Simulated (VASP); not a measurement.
# Li8ZrO6 (R-3) in VASP: a series of runs

Runs on Li8ZrO6. Level: LDA. Tasks: single point, relaxation of cell and atoms.

Program: VASP 6.6.1. These are calculated values, not measurements. Logs are shortened: lines on timing, memory, paths and dates and some standing lists are left out, and cuts for length are marked.

**1. The cell of the first run**

The structure is trigonal, space group R-3 (No. 148). The conventional cell has a = 5.368 Å, b = 5.368 Å, c = 15.197 Å, α = 90.00°, β = 90.00°, γ = 120.00°. Li (site symmetry 1) has 4 O at 1.84 to 1.97 Å and 5 Li at 2.24 to 2.60 Å and 1 Zr at 2.69 Å within 2.7 Å. Within 2.8 Å of Li (site symmetry 3) lie 6 O at 2.11 to 2.35 Å and 6 Li at 2.46 to 2.60 Å. Zr (site symmetry -3) has 6 O at 2.09 Å and 6 Li at 2.69 Å within 2.8 Å. O (site symmetry 1) has 6 Li at 1.84 to 2.35 Å and 1 Zr at 2.09 Å within 2.4 Å.

**2. Single point, LDA**

The input, INCAR:

```
ALGO = Normal
EDIFF = 1E-7
ENCUT = 520
ISIF = 2
ISMEAR = -1
LASPH = True
LCHARG = False
LREAL = Auto
LWAVE = False
NBANDS = 49
NELM = 80
PREC = Accurate
SIGMA = 0.01
```

The input, KPOINTS:

```
k-points
0
Gamma
  6 6 6
```

The input, POSCAR:

```
Li8ZrO6
1.0
    2.6840343074      1.5496279299      5.0657209263
   -2.6840343074      1.5496279299      5.0657209263
    0.0000000000     -3.0992558598      5.0657209263
Li Zr O
8 1 6
Direct
    0.2326327819      0.8948369187      0.5062894529
    0.1051630813      0.4937105471      0.7673672181
    0.4937105471      0.7673672181      0.1051630813
    0.6562199996      0.6562199996      0.6562199996
    0.3437800004      0.3437800004      0.3437800004
    0.5062894529      0.2326327819      0.8948369187
    0.8948369187      0.5062894529      0.2326327819
    0.7673672181      0.1051630813      0.4937105471
    1.0000000000      0.0000000000      0.0000000000
    0.0922263476      0.7631120532      0.3903798406
    0.2368879468      0.6096201594      0.9077736524
    0.6096201594      0.9077736524      0.2368879468
    0.3903798406      0.0922263476      0.7631120532
    0.7631120532      0.3903798406      0.0922263476
    0.9077736524      0.2368879468      0.6096201594
```

Potentials or basis: VASP PAW LDA potentials, release 64 (Li_sv, Zr_sv, O).

Run with:

```
cat potpaw_LDA.64/Li_sv/POTCAR potpaw_LDA.64/Zr_sv/POTCAR potpaw_LDA.64/O/POTCAR > POTCAR
mpirun -np 1 vasp_std > vasp.out
```

OUTCAR:

```text
EDIFF = 1E-7
   ENCUT = 520
   ISIF = 2
   ISMEAR = -1
   LASPH = True
   LREAL = Auto
   NELM = 80
   PREC = Accurate

 ion  position               nearest neighbor table
   1  0.233  0.895  0.506-  12 1.84  15 1.91  11 1.95  10 1.97   3 2.24   2 2.24   8 2.29   4 2.46
                             5 2.60   9 2.69
   2  0.105  0.494  0.767-  10 1.84  14 1.91  13 1.95  11 1.97   6 2.24   1 2.24   7 2.29   5 2.46
                             4 2.60   9 2.69
   3  0.494  0.767  0.105-  14 1.84  13 1.91  10 1.95  12 1.97   7 2.24   1 2.24   6 2.29   5 2.46
                             4 2.60   9 2.69
   4  0.656  0.656  0.656-  15 2.11  11 2.11  12 2.11   1 2.46   7 2.46   6 2.46   2 2.60   8 2.60
                             3 2.60   9 3.10   9 3.10   9 3.10
   5  0.344  0.344  0.344-  10 2.11  14 2.11  13 2.11   8 2.46   2 2.46   3 2.46   7 2.60   1 2.60
                             6 2.60   9 3.10   9 3.10   9 3.10
   6  0.506  0.233  0.895-  11 1.84  12 1.91  15 1.95  13 1.97   2 2.24   8 2.24   3 2.29   4 2.46
                             5 2.60   9 2.69
   7  0.895  0.506  0.233-  15 1.84  11 1.91  12 1.95  14 1.97   3 2.24   8 2.24   2 2.29   4 2.46
                             5 2.60   9 2.69
   8  0.767  0.105  0.494-  13 1.84  10 1.91  14 1.95  15 1.97   6 2.24   7 2.24   1 2.29   5 2.46
                             4 2.60   9 2.69
   9  0.000  0.000  0.000-  11 2.09  14 2.09  10 2.09  15 2.09  12 2.09  13 2.09   3 2.69   6 2.69
                             2 2.69   7 2.69   1 2.69   8 2.69   4 3.10   4 3.10   5 3.10   5 3.10
  10  0.092  0.763  0.390-   2 1.84   8 1.91   3 1.95   1 1.97   9 2.09   5 2.11
  11  0.237  0.610  0.908-   6 1.84   7 1.91   1 1.95   2 1.97   9 2.09   4 2.11
  12  0.610  0.908  0.237-   1 1.84   6 1.91   7 1.95   3 1.97   9 2.09   4 2.11
  13  0.390  0.092  0.763-   8 1.84   3 1.91   2 1.95   6 1.97   9 2.09   5 2.11
  14  0.763  0.390  0.092-   3 1.84   2 1.91   8 1.95   7 1.97   9 2.09   5 2.11
  15  0.908  0.237  0.610-   7 1.84   1 1.91   6 1.95   8 1.97   9 2.09   4 2.11

  LATTYP: Found a trigonal (rhomboedric) cell.
 ALAT       =     5.9385954053
 COS(alpha) =     0.5914561802

  Lattice vectors:

 A1 = (   2.6840343074,   1.5496279299,   5.0657209263)
 A2 = (  -2.6840343074,   1.5496279299,   5.0657209263)
 A3 = (   0.0000000000,  -3.0992558598,   5.0657209263)

Analysis of symmetry for initial positions (statically):
=====================================================================
 Subroutine PRICEL returns:
 Original cell was already a primitive cell.

 Routine SETGRP: Setting up the symmetry group for a
 trigonal (rhombohedral) supercell.

 Subroutine GETGRP returns: Found  6 space group operations
 (whereof  6 operations were pure point group operations)
 out of a pool of 12 trial point group operations.

The static configuration has the point symmetry S_6 .

Analysis of symmetry for dynamics (positions and initial velocities):
=====================================================================
 Subroutine PRICEL returns:
 Original cell was already a primitive cell.

 Routine SETGRP: Setting up the symmetry group for a
 trigonal (rhombohedral) supercell.

 Subroutine GETGRP returns: Found  6 space group operations
 (whereof  6 operations were pure point group operations)
 out of a pool of 12 trial point group operations.

The dynamic configuration has the point symmetry S_6 .

 Subroutine INISYM returns: Found  6 space group operations
 (whereof  6 operations are pure point group operations),
 and found     1 'primitive' translations

----------------------------------------------------------------------------------------

                                     Primitive cell

  volume of cell :     126.4177

  direct lattice vectors                    reciprocal lattice vectors
     2.684034307  1.549627930  5.065720926     0.186286740  0.107552699  0.065801756
    -2.684034307  1.549627930  5.065720926    -0.186286740  0.107552699  0.065801756
     0.000000000 -3.099255860  5.065720926     0.000000000 -0.215105398  0.065801756

  length of vectors
     5.938595405  5.938595405  5.938595405     0.224944890  0.224944890  0.224944890

  position of ions in fractional coordinates (direct lattice)
     0.232632782  0.894836919  0.506289453
     0.105163081  0.493710547  0.767367218
     0.493710547  0.767367218  0.105163081
     0.656220000  0.656220000  0.656220000
     0.343780000  0.343780000  0.343780000
     0.506289453  0.232632782  0.894836919
     0.894836919  0.506289453  0.232632782
     0.767367218  0.105163081  0.493710547
[... 49 lines left out ...]

 Found     40 irreducible k-points:

 Following reciprocal coordinates:
            Coordinates               Weight
  0.000000  0.000000  0.000000      1.000000
  0.166667  0.000000  0.000000      6.000000
  0.333333  0.000000  0.000000      6.000000
  0.500000  0.000000  0.000000      3.000000
  0.166667  0.166667  0.000000      6.000000
  0.333333  0.166667  0.000000      6.000000
[... 16 lines left out ...]
  0.333333  0.333333  0.166667      6.000000
  0.500000  0.333333  0.166667      6.000000
 [... further k-points ...]
   k-points           NKPTS =     40   k-points in BZ     NKDIM =     40   number of bands    NBANDS=     49
   number of dos      NEDOS =    301   number of ions     NIONS =     15
   total plane-waves  NPLWV = 110592
   dimension x,y,z NGX =    48 NGY =   48 NGZ =   48
   dimension x,y,z NGXF=    96 NGYF=   96 NGZF=   96
   ions per type =               8   1   6
   NGX,Y,Z   is equivalent  to a cutoff of  13.44, 13.44, 13.44 a.u.
   NGXF,Y,Z  is equivalent  to a cutoff of  26.87, 26.87, 26.87 a.u.
 SYSTEM =  unknown system
   PREC   = accura    normal or accurate (medium, high low for compatibility)
   ISTART =      0    job   : 0-new  1-cont  2-samecut
   ICHARG =      2    charge: 1-file 2-atom 10-const
   ISPIN  =      1    spin polarized calculation?
   LNONCOLLINEAR =      F non collinear calculations
   LSORBIT =      F    spin-orbit coupling
   LASPH  =      T    aspherical Exc in radial PAW
   ENCUT  =  520.0 eV  38.22 Ry    6.18 a.u.  11.04 11.04 11.04*2*pi/ulx,y,z
   NELM   =     80;   NELMIN=  2; NELMDL= -5     # of ELM steps
   EDIFF  = 0.1E-06   stopping-criterion for ELM
   LREAL  =      T    real-space projection
   EDIFFG = 0.1E-05   stopping-criterion for IOM
   NSW    =      0    number of steps for IOM
   IBRION =     -1    ionic relax: 0-MD 1-quasi-New 2-CG
   NFREE  =      0    steps in history (QN), initial steepest desc. (CG)
   ISIF   =      2    stress and relaxation
   ISYM   =      2    0-nonsym 1-usesym 2-fastsym
   POTIM  = 0.5000    time-step for ionic-motion
   TEBEG  =    0.0;   TEEND  =   0.0 temperature during run
   PSTRESS=    0.0 pullay stress
   NELECT =      72.0000    total number of electrons
   NUPDOWN=      -1.0000    fix difference up-down
   EMIN   =  10.00;   EMAX   =-10.00  energy-range for DOS
   EFERMI =   0.00;   METHOD = LEGACY
   ISMEAR =    -1;   SIGMA  =   0.01  broadening in eV -4-tet -1-fermi 0-gaus
   EFERMI_NEDOS =   21; number of points for ismear=-14 and -15
   IALGO  =     38    algorithm
   IMIX   =      4    mixing-type and parameters
     AMIX     =   0.40;   BMIX     =  1.00
     AMIX_MAG =   1.60;   BMIX_MAG =  1.00
  volume/ion in A,a.u.               =       8.43        56.87
  Fermi-wavevector in a.u.,A,eV,Ry     =   1.357010  2.564377 25.054798  1.841476
  Thomas-Fermi vector in A             =   2.483965
   LORBIT       =      0    0 simple, 1 ext, 2 COOP (PROOUT), +10 PAW based schemes
   GGA     = CA    functional components
   LHFCALC =     F    Hartree Fock is set to
   AEXX    =    0.0000 exact exchange contribution
   IVDW    =     0    specifies the selected vdW correction
   LEPSILON=     F    determine dielectric tensor
   LRPA    =     F    only Hartree local field effects (RPA)
 non-spin polarized calculation
  energy-cutoff  :      520.00
  volume of cell :      126.42
 maximum number of plane-waves:      3432
 NGX is ok and might be reduce to    48
   NGX = 23   NGY = 23   NGZ = 23

 number of electron      72.0000016 magnetization

 Free energy of the ion-electron system (eV)
  ---------------------------------------------------
  ext. energy  EPLUGINS =         0.00000000
  ---------------------------------------------------
  free energy    TOTEN  =       -95.09163649 eV

  energy without entropy =      -95.09163649  energy(sigma->0) =      -95.09163649

 E-fermi :   2.8157     XC(G=0): -10.9460

 val. band max:        2.5765135695   @ k =   0.0000   0.0000   0.0000
 cond. band min:       7.6074980454   @ k =   0.5000   0.5000   0.0000
 fundamental gap:      5.0309844759
 Fermi energy:         2.8156772544

 k-point     1 :       0.0000    0.0000    0.0000
  band No.  band energies     occupation
      1     -43.6405      2.00000
      2     -39.3960      2.00000
      3     -39.3803      2.00000
      4     -38.9165      2.00000
      5     -38.7843      2.00000
      6     -38.7843      2.00000
[... 1213 lines left out ...]
     47      12.8994      0.00000
     48      13.2217      0.00000

 [... further k-points ...]

 [bands above 48 left out]

------------------------ aborting loop because EDIFF is reached ----------------------------------------

  FORCE on cell =-STRESS in cart. coord.  units (eV):
  Direction    XX          YY          ZZ          XY          YZ          ZX
  --------------------------------------------------------------------------------------
  -------------------------------------------------------------------------------------
  Total        0.1637392      0.1637392      0.1933622      0.0000000      0.0000000      0.0000000
  in kB        2.0751778      2.0751778      2.4506093      0.0000000      0.0000000      0.0000000
  external PRESSURE =       2.2003217 kB  Pullay stress =       0.0000000 kB

 VOLUME and BASIS-vectors are now :
 -----------------------------------------------------------------------------
  energy-cutoff  :      520.00
  volume of cell :      126.42
      direct lattice vectors                 reciprocal lattice vectors
     2.684034307  1.549627930  5.065720926     0.186286740  0.107552699  0.065801756
    -2.684034307  1.549627930  5.065720926    -0.186286740  0.107552699  0.065801756
     0.000000000 -3.099255860  5.065720926     0.000000000 -0.215105398  0.065801756

 POSITION                                       TOTAL-FORCE (eV/Angst)
 -----------------------------------------------------------------------------------
     -1.77738      0.17804      8.27617         0.000387      0.003552     -0.000635
     -1.04287     -1.45024      6.92099        -0.002883      0.002111      0.000635
     -0.73450      1.62827      6.92099         0.003270      0.001441      0.000635
      0.00000      0.00000      9.97268         0.000000      0.000000      0.001832
      0.00000      0.00000      5.22448         0.000000      0.000000     -0.001832
      0.73450     -1.62827      8.27617        -0.003270     -0.001441     -0.000635
      1.04287      1.45024      8.27617         0.002883     -0.002111     -0.000635
      1.77738     -0.17804      6.92099        -0.000387     -0.003552      0.000635
      0.00000      0.00000      0.00000         0.000000      0.000000      0.000000
     -1.80068      0.11557      6.31046         0.018384     -0.029720      0.012440
     -1.00043     -1.50165      8.88670         0.034930      0.001061     -0.012440
     -0.80025      1.61722      8.88670        -0.016546     -0.030781     -0.012440
      0.80025     -1.61722      6.31046         0.016546      0.030781      0.012440
      1.00043      1.50165      6.31046        -0.034930     -0.001061      0.012440
      1.80068     -0.11557      8.88670        -0.018384      0.029720     -0.012440
 -----------------------------------------------------------------------------------
    total drift:                                0.000000     -0.000000      0.000000

  FREE ENERGIE OF THE ION-ELECTRON SYSTEM (eV)
  ---------------------------------------------------
  free  energy   TOTEN  =       -95.0916364899 eV

  energy  without entropy=      -95.0916364899  energy(sigma->0) =      -95.09163649
```

It took 7.9 min on 1 thread of Intel Xeon 6975P-C (Granite Rapids), shared host; peak memory 0.34 GiB.

Results:

| Quantity | Value |
| --- | --- |
| Free energy | -95.0916 eV |
| Largest force | 0.037 eV/Å |
| Band gap on the k mesh | 5.03 eV (least direct gap 5.31 eV) |

Forces on the atoms (eV/Å):
```
Li   0.000  0.004 -0.001
Li  -0.003  0.002  0.001
Li   0.003  0.001  0.001
Li   0.000  0.000  0.002
Li   0.000  0.000 -0.002
Li  -0.003 -0.001 -0.001
Li   0.003 -0.002 -0.001
Li   0.000 -0.004  0.001
Zr   0.000  0.000  0.000
O    0.018 -0.030  0.012
O    0.035  0.001 -0.012
O   -0.017 -0.031 -0.012
O    0.017  0.031  0.012
O   -0.035 -0.001  0.012
O   -0.018  0.030 -0.012
```

Caveat: the cutoff is under 1.25 times the usual one of these potentials, so pressure, stress and relaxed cells hold a basis-set (Pulay) error. A k mesh can miss the band edges.

**3. Relaxation of cell and atoms, LDA**

This run uses another cell than the first one, of 8.81 Å³/atom.

The input, INCAR:

```
SYSTEM = Li8ZrO6
PREC = Accurate
ENCUT = 600
EDIFF = 1E-6
ISMEAR = -1
SIGMA = 0.01
LREAL = Auto
LASPH = .True.
NELM = 80
ALGO = Normal
ISIF = 3
LWAVE = .False.
LCHARG = .False.
IBRION = 2
NSW = 80
EDIFFG = -0.01
```

The input, KPOINTS:

```
Automatic mesh
0
Gamma
  6 6 6
  0 0 0
```

The input, POSCAR:

```
Li8ZrO6
1.0
    2.7264260000      1.5741028000      5.1291290000
   -2.7264260000      1.5741028000      5.1291290000
    0.0000000000     -3.1482056000      5.1291290000
Li Zr O
8 1 6
Direct
    0.2324961300      0.8961142400      0.5054291100
    0.1038857600      0.4945708900      0.7675038700
    0.4945708900      0.7675038700      0.1038857600
    0.6552282500      0.6552282500      0.6552282500
    0.3447717500      0.3447717500      0.3447717500
    0.5054291100      0.2324961300      0.8961142400
    0.8961142400      0.5054291100      0.2324961300
    0.7675038700      0.1038857600      0.4945708900
    1.0000000000      0.0000000000      0.0000000000
    0.0929215400      0.7637462800      0.3884013000
    0.2362537200      0.6115987000      0.9070784600
    0.6115987000      0.9070784600      0.2362537200
    0.3884013000      0.0929215400      0.7637462800
    0.7637462800      0.3884013000      0.0929215400
    0.9070784600      0.2362537200      0.6115987000
```

Potentials or basis: VASP PAW LDA potentials, release 64 (Li_sv, Zr_sv, O).

Run with:

```
cat potpaw_LDA.64/Li_sv/POTCAR potpaw_LDA.64/Zr_sv/POTCAR potpaw_LDA.64/O/POTCAR > POTCAR
mpirun -np 1 vasp_std > vasp.out
```

Wall time 35 min (1 thread of Intel Xeon 6975P-C (Granite Rapids), shared host); peak memory 0.38 GiB.

Results (log left out):

```
Free energy                           : -95.1378 eV
Relaxed volume                        : 8.41 Å³/atom
Relaxed cell                          : a = 5.937 Å, b = 5.937 Å, c = 5.937 Å, α = 53.72°, β = 53.72°, γ = 53.72°
Space group after relaxing (to 0.1 Å) : R-3 (No. 148)
Energy gained by relaxing             : 6.3 meV/atom
Ionic steps                           : 13
Pressure after relaxing               : -0.1 GPa
Largest force after relaxing          : 0.009 eV/Å
Band gap on the k mesh                : 5.03 eV (least direct gap 5.31 eV)
```

Forces on the atoms (eV/Å):
```
Li   0.002  0.005  0.005
Li  -0.004  0.004 -0.005
Li   0.005  0.001 -0.005
Li   0.000  0.000  0.009
Li   0.000  0.000 -0.009
Li  -0.005 -0.001  0.005
Li   0.004 -0.004  0.005
Li  -0.002 -0.005 -0.005
Zr   0.000  0.000  0.000
O    0.000  0.002  0.000
O   -0.001  0.001  0.000
O    0.001  0.001  0.000
O   -0.001 -0.001  0.000
O    0.001 -0.001  0.000
O    0.000 -0.002  0.000
```

Step by step:
```csv
step,energy change (eV),largest force (eV/Å),pressure (GPa),volume (Å³)
1,0.0000,0.1252,-5.11,132.08
2,-0.0793,0.3460,0.33,126.78
3,-0.0805,0.2933,-0.28,127.34
4,-0.0936,0.0359,-0.02,126.32
5,-0.0936,0.0379,-0.02,126.28
6,-0.0942,0.0232,-0.02,126.23
7,-0.0944,0.0156,-0.02,126.17
8,-0.0945,0.0156,0.02,126.14
9,-0.0946,0.0139,0.08,126.07
10,-0.0947,0.0135,0.00,126.13
11,-0.0947,0.0156,-0.05,126.16
12,-0.0947,0.0132,-0.06,126.17
13,-0.0948,0.0092,-0.09,126.20
```

Final structure:
```yaml
crystal:
  lattice:
    - [2.68199, 1.54845, 5.06479]
    - [-2.68199, 1.54845, 5.06479]
    - [0.00000, -3.09690, 5.06479]
  atoms:
    - { symbol: Li, position: [0.23241, 0.89485, 0.50625] }
    - { symbol: Li, position: [0.10515, 0.49375, 0.76759] }
    - { symbol: Li, position: [0.49375, 0.76759, 0.10515] }
    - { symbol: Li, position: [0.65594, 0.65594, 0.65594] }
    - { symbol: Li, position: [0.34406, 0.34406, 0.34406] }
    - { symbol: Li, position: [0.50625, 0.23241, 0.89485] }
    - { symbol: Li, position: [0.89485, 0.50625, 0.23241] }
    - { symbol: Li, position: [0.76759, 0.10515, 0.49375] }
    - { symbol: Zr, position: [0.00000, 0.00000, 0.00000] }
    - { symbol: O, position: [0.09236, 0.76270, 0.39078] }
    - { symbol: O, position: [0.23730, 0.60922, 0.90764] }
    - { symbol: O, position: [0.60922, 0.90764, 0.23730] }
    - { symbol: O, position: [0.39078, 0.09236, 0.76270] }
    - { symbol: O, position: [0.76270, 0.39078, 0.09236] }
    - { symbol: O, position: [0.90764, 0.23730, 0.60922] }
```

Levels at points of the mesh, in eV from the valence-band top:
```
           k point  band 33  band 34  band 35  band 36  band 37  band 38  band 39  band 40
(0.00, 0.00, 0.00)    -0.40    -0.04    -0.04     0.00     5.63     5.63     5.75     6.22
(0.50, 0.00, 0.00)    -0.53    -0.48    -0.41    -0.28     5.09     5.45     5.74     6.57
(0.50, 0.50, 0.00)    -0.56    -0.44    -0.39    -0.37     5.03     5.29     5.79     7.49
(0.50, 0.50, 0.50)    -0.28    -0.28    -0.23    -0.23     5.76     5.76     5.89     7.59
```

Caveat: the cutoff is under 1.25 times the usual one of these potentials, so pressure, stress and relaxed cells hold a basis-set (Pulay) error.
